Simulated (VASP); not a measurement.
# NaZn15S16 (a cell with a defect) in VASP: a series of runs

The runs below take NaZn15S16 (a cell with a defect) through single point, with r2SCAN, PBE.

Program: VASP 6.6.1. These are calculated values, not measurements. Logs are shortened: lines on timing, memory, paths and dates and some standing lists are left out, and cuts for length are marked.

## (1) The cell of the first run

The cell holds a defect, 32 atoms: a = 9.429 Å, b = 9.429 Å, c = 9.429 Å, α = 109.47°, β = 109.47°, γ = 109.47°.

## (2) Single point, r2SCAN

Contents of POSCAR:

```
NaZn15S16
1.0
   -5.4436607502      5.4436607502     -5.4436607502
    5.4436607502      5.4436607502      5.4436607502
    5.4436607502     -5.4436607502     -5.4436607502
Zn Na S
15 1 16
Direct
   -0.0021779868     -0.0053065019     -0.0015371059
   -0.0020022805      0.2478331636      0.7452390055
   -0.0033107471      0.5000199051      0.5029019899
   -0.0031999781      0.7527549433      0.2505523930
    0.2497642134     -0.0001037930      0.7504086842
    0.2499173898      0.2466770425      0.5025825688
    0.2501204034      0.7519615979     -0.0026365633
    0.5032480893      0.0054754849      0.5036350584
    0.5021031083      0.2469585569      0.2505415966
    0.5020398950      0.4998630073     -0.0024450442
    0.5031807838      0.7529888102      0.7560256624
    0.7500244716      0.0002315571      0.2506862003
    0.7445678842      0.2475071183     -0.0019248907
    0.7499324926      0.5001689890      0.7508275490
    0.7551737181      0.7530048893      0.5036215816
    0.2493257624      0.5004239718      0.2511521687
    0.0038555629      0.0033517915      0.7540789492
   -0.0006019220      0.2495961823      0.4966267805
   -0.0293137538      0.5002877023      0.2505373410
   -0.0004589782      0.7459865302      0.0000163399
    0.2501300825     -0.0034594044      0.5011671525
    0.2499701277      0.2220542862      0.2505782818
    0.2499578397      0.4998962222     -0.0271188268
    0.2499606703      0.7506114225      0.7471590207
    0.5005175134     -0.0032913636      0.2504583681
    0.4957694661      0.2491302413     -0.0001987605
    0.5003677695      0.4997405764      0.7471639335
    0.5282520792      0.7784688073      0.5290926376
    0.7533614381      0.0034827323      0.0045942781
    0.7535155913      0.2541445558      0.7540604649
    0.7464051917      0.5000374159      0.5012981451
    0.7462185045      0.7506072706      0.2506090263
```

Contents of INCAR.step1:

```
ALGO = Normal ; EDIFF = 1E-5
ENCUT = 440 ; GGA = PE
GGA_COMPAT = F ; ISMEAR = -1
LASPH = T ; LCHARG = F
LREAL = Auto ; LWAVE = T
NBANDS = 164 ; NELECT = 282.0
NELM = 120 ; PREC = Accurate
SIGMA = 0.01
```

Contents of INCAR.step2:

```
ALGO = Normal ; EDIFF = 1E-6
ENCUT = 440 ; GGA_COMPAT = F
ISIF = 2 ; ISMEAR = -1
ISTART = 1 ; LASPH = T
LCHARG = F ; LMIXTAU = T
LREAL = Auto ; LWAVE = F
METAGGA = R2SCAN ; NBANDS = 164
NELECT = 282.0 ; NELM = 120
PREC = Accurate ; SIGMA = 0.01
```

Contents of KPOINTS:

```
Automatic mesh
0
Gamma
  1 1 1
  0.25 0.25 0.25
```

Potentials or basis: VASP PAW PBE potentials, release 64 (Zn, Na_pv, S).

The run is started by

```sh
$ cat potpaw_PBE.64/Zn/POTCAR potpaw_PBE.64/Na_pv/POTCAR potpaw_PBE.64/S/POTCAR > POTCAR
$ cp INCAR.step1 INCAR
$ mpirun -np 1 vasp_std > vasp.out
$ cp INCAR.step2 INCAR
$ mpirun -np 1 vasp_std > vasp.out
```

OUTCAR:

```text
EDIFF = 1E-6
   ENCUT = 440
   ISIF = 2
   ISMEAR = -1
   ISTART = 1
   LASPH = T
   LREAL = Auto
   METAGGA = R2SCAN
   NELECT = 282.0
   NELM = 120
   PREC = Accurate

 ion  position               nearest neighbor table
   1  0.998  0.995  0.998-  22 2.31  17 2.35  29 2.35  20 2.36
   2  0.998  0.248  0.745-  23 2.31  17 2.35  30 2.35  18 2.35
   3  0.997  0.500  0.503-  19 2.31  18 2.35  24 2.35  31 2.35
   4  0.997  0.753  0.251-  19 2.31  20 2.35  21 2.35  32 2.36
   5  0.250  1.000  0.750-  26 2.34  21 2.34  24 2.34  17 2.34
   6  0.250  0.247  0.503-  22 2.31  27 2.35  18 2.35  21 2.35
[... 24 lines left out ...]
  31  0.746  0.500  0.501-  14 2.34  15 2.35   9 2.35   3 2.35
  32  0.746  0.751  0.251-  12 2.34  15 2.35  10 2.35   4 2.36

  LATTYP: Found a body centered cubic cell.
 ALAT       =    10.8873215004

  Lattice vectors:

 A1 = (  -5.4436607502,   5.4436607502,  -5.4436607502)
 A2 = (   5.4436607502,   5.4436607502,   5.4436607502)
 A3 = (   5.4436607502,  -5.4436607502,  -5.4436607502)

Analysis of symmetry for initial positions (statically):
=====================================================================
 Subroutine PRICEL returns:
 Original cell was already a primitive cell.

 Routine SETGRP: Setting up the symmetry group for a
 body centered cubic supercell.

 Subroutine GETGRP returns: Found  1 space group operations
 (whereof  1 operations were pure point group operations)
 out of a pool of 48 trial point group operations.

The static configuration has the point symmetry C_1 .

Analysis of symmetry for dynamics (positions and initial velocities):
=====================================================================
 Subroutine PRICEL returns:
 Original cell was already a primitive cell.

 Routine SETGRP: Setting up the symmetry group for a
 body centered cubic supercell.

 Subroutine GETGRP returns: Found  1 space group operations
 (whereof  1 operations were pure point group operations)
 out of a pool of 48 trial point group operations.

The dynamic configuration has the point symmetry C_1 .

 Subroutine INISYM returns: Found  1 space group operations
 (whereof  1 operations are pure point group operations),
 and found     1 'primitive' translations

----------------------------------------------------------------------------------------

                                     Primitive cell

  volume of cell :     645.2576

  direct lattice vectors                    reciprocal lattice vectors
    -5.443660750  5.443660750 -5.443660750     0.000000000  0.091849956 -0.091849956
     5.443660750  5.443660750  5.443660750     0.091849956  0.091849956  0.000000000
     5.443660750 -5.443660750 -5.443660750     0.091849956  0.000000000 -0.091849956

  length of vectors
     9.428696999  9.428696999  9.428696999     0.129895453  0.129895453  0.129895453

  position of ions in fractional coordinates (direct lattice)
     0.997822013  0.994693498  0.998462894
     0.997997719  0.247833164  0.745239005
     0.996689253  0.500019905  0.502901990
     0.996800022  0.752754943  0.250552393
     0.249764213  0.999896207  0.750408684
     0.249917390  0.246677042  0.502582569
[... 24 lines left out ...]
     0.746405192  0.500037416  0.501298145
     0.746218504  0.750607271  0.250609026

  ion indices of the primitive-cell ions
   primitive index   ion index
                 1           1
                 2           2
                 3           3
                 4           4
                 5           5
                 6           6
[... 24 lines left out ...]
                31          31
                32          32

----------------------------------------------------------------------------------------

 KPOINTS: Automatic mesh

Automatic generation of k-mesh.
 Grid dimensions read from file:
 generate k-points for:    1    1    1

 Generating k-lattice:

  Cartesian coordinates                     Fractional coordinates (reciprocal lattice)
     0.000000000  0.091849956 -0.091849956     1.000000000  0.000000000  0.000000000
[... 43 lines left out ...]
   TEBEG  =    0.0;   TEEND  =   0.0 temperature during run
   PSTRESS=    0.0 pullay stress
   NELECT =     282.0000    total number of electrons
   NUPDOWN=      -1.0000    fix difference up-down
   EMIN   =  10.00;   EMAX   =-10.00  energy-range for DOS
   EFERMI =   0.00;   METHOD = LEGACY
   ISMEAR =    -1;   SIGMA  =   0.01  broadening in eV -4-tet -1-fermi 0-gaus
   EFERMI_NEDOS =   21; number of points for ismear=-14 and -15
   IALGO  =     38    algorithm
   IMIX   =      4    mixing-type and parameters
     AMIX     =   0.40;   BMIX     =  1.00
     AMIX_MAG =   1.60;   BMIX_MAG =  1.00
  volume/ion in A,a.u.               =      20.16       136.08
  Fermi-wavevector in a.u.,A,eV,Ry     =   1.242358  2.347717 20.999964  1.543454
  Thomas-Fermi vector in A             =   2.376716
   LORBIT       =      0    0 simple, 1 ext, 2 COOP (PROOUT), +10 PAW based schemes
   METAGGA = R2SCAN    functional components
   LHFCALC =     F    Hartree Fock is set to
   AEXX    =    0.0000 exact exchange contribution
   IVDW    =     0    specifies the selected vdW correction
   LEPSILON=     F    determine dielectric tensor
   LRPA    =     F    only Hartree local field effects (RPA)
 non-spin polarized calculation
  energy-cutoff  :      440.00
  volume of cell :      645.26
 maximum number of plane-waves:     13508
 NGX is ok and might be reduce to    64
   NGX = 33   NGY = 33   NGZ = 33

 number of electron     281.9999993 magnetization

 Free energy of the ion-electron system (eV)
  ---------------------------------------------------
  ext. energy  EPLUGINS =         0.00000000
  ---------------------------------------------------
  free energy    TOTEN  =      -295.74583070 eV

  energy without entropy =     -295.70764430  energy(sigma->0) =     -295.72673750

 E-fermi :   1.3104     XC(G=0): -10.0652

 val. band max:        1.3038603853   @ k =   0.2500   0.2500   0.2500
 cond. band min:       5.6094643186   @ k =   0.2500   0.2500   0.2500
 fundamental gap:      4.3056039333
 Fermi energy:         1.3104440486

 k-point     1 :       0.2500    0.2500    0.2500
  band No.  band energies     occupation
      1     -21.3159      2.00000
      2     -21.3157      2.00000
      3     -21.3153      2.00000
      4     -11.5614      2.00000
      5     -11.5603      2.00000
      6     -11.5593      2.00000
[... 145 lines left out ...]
    152       6.3391      0.00000
    153       6.6547      0.00000
 [bands above 153 left out]

------------------------ aborting loop because EDIFF is reached ----------------------------------------

  FORCE on cell =-STRESS in cart. coord.  units (eV):
  Direction    XX          YY          ZZ          XY          YZ          ZX
  --------------------------------------------------------------------------------------
  -------------------------------------------------------------------------------------
  Total      -10.8164941    -10.8368790    -10.8202540      0.0076970      0.0258612     -0.0196697
  in kB      -26.8573990    -26.9080149    -26.8667348      0.0191116      0.0642136     -0.0488400
  external PRESSURE =     -26.8773829 kB  Pullay stress =       0.0000000 kB

 VOLUME and BASIS-vectors are now :
 -----------------------------------------------------------------------------
  energy-cutoff  :      440.00
  volume of cell :      645.26
      direct lattice vectors                 reciprocal lattice vectors
    -5.443660750  5.443660750 -5.443660750     0.000000000  0.091849956 -0.091849956
     5.443660750  5.443660750  5.443660750     0.091849956  0.091849956  0.000000000
     5.443660750 -5.443660750 -5.443660750     0.091849956  0.000000000 -0.091849956

 POSITION                                       TOTAL-FORCE (eV/Angst)
 -----------------------------------------------------------------------------------
      5.41826      5.41129     -5.45232         0.001207      0.000176     -0.019750
     -0.02681      2.72505     -8.14047         0.008564      0.008490     -0.003050
      0.03393      5.40995     -5.44133         0.002303      0.006652      0.014534
      0.03542      8.16006     -2.69242        -0.000258     -0.023730     -0.002985
      8.16843      2.71776     -0.00151        -0.008763      0.007454      0.002134
      2.71825     -0.03260     -2.75353        -0.011238     -0.001024      0.001602
[... 24 lines left out ...]
      1.38775      4.05631     -4.07004         0.001941     -0.005623     -0.018014
      1.38812      6.78398     -1.34034        -0.001760      0.036725      0.002887
 -----------------------------------------------------------------------------------
    total drift:                                0.032481     -0.030200     -0.013161

  FREE ENERGIE OF THE ION-ELECTRON SYSTEM (eV)
  ---------------------------------------------------
  free  energy   TOTEN  =      -295.7458307012 eV

  energy  without entropy=     -295.7076443045  energy(sigma->0) =     -295.72673750
```

It took 19 min on 1 thread of Intel Xeon Platinum 8259CL at 2.50GHz (Skylake/Cascade Lake), shared host; peak memory 0.81 GiB.

What came out:

| Property | Result |
| --- | --- |
| Free energy | -295.7458 eV |
| Largest force | 0.055 eV/Å |

Forces in eV/Å, atoms in the order of the input:
```
Zn   0.001  0.000 -0.020
Zn   0.009  0.008 -0.003
Zn   0.002  0.007  0.015
Zn   0.000 -0.024 -0.003
Zn  -0.009  0.007  0.002
Zn  -0.011 -0.001  0.002
Zn  -0.011 -0.003 -0.002
Zn  -0.002  0.001 -0.021
Zn   0.001 -0.016  0.003
Zn   0.000 -0.006  0.014
Zn   0.001  0.007  0.004
Zn  -0.013  0.004  0.008
Zn   0.027  0.003  0.003
Zn  -0.020  0.009  0.007
Zn   0.026 -0.004  0.002
Na   0.041 -0.030 -0.006
S   -0.030  0.010  0.003
S   -0.013 -0.022 -0.003
S    0.017 -0.031  0.018
S    0.001 -0.001  0.027
S    0.030 -0.004  0.008
S   -0.030 -0.029 -0.025
S   -0.031  0.033  0.032
S    0.016 -0.001  0.001
S   -0.003  0.016 -0.008
S   -0.015  0.006  0.002
S    0.005  0.010 -0.020
S    0.019  0.035 -0.031
S   -0.005 -0.025 -0.015
S   -0.003  0.008  0.021
S    0.002 -0.006 -0.018
S   -0.002  0.037  0.003
```

Caveat: the k points lie up to 0.82 Å⁻¹ apart, too coarse for converged energies, forces and pressures; the cell carries a net charge on a neutralising background, which shifts energy and pressure; the cell is charged against a uniform background, so pressure and absolute levels hang on convention; the PAW data sets were made with another functional, which shifts forces and pressure a little.

(Continued in part 2 of 2.)
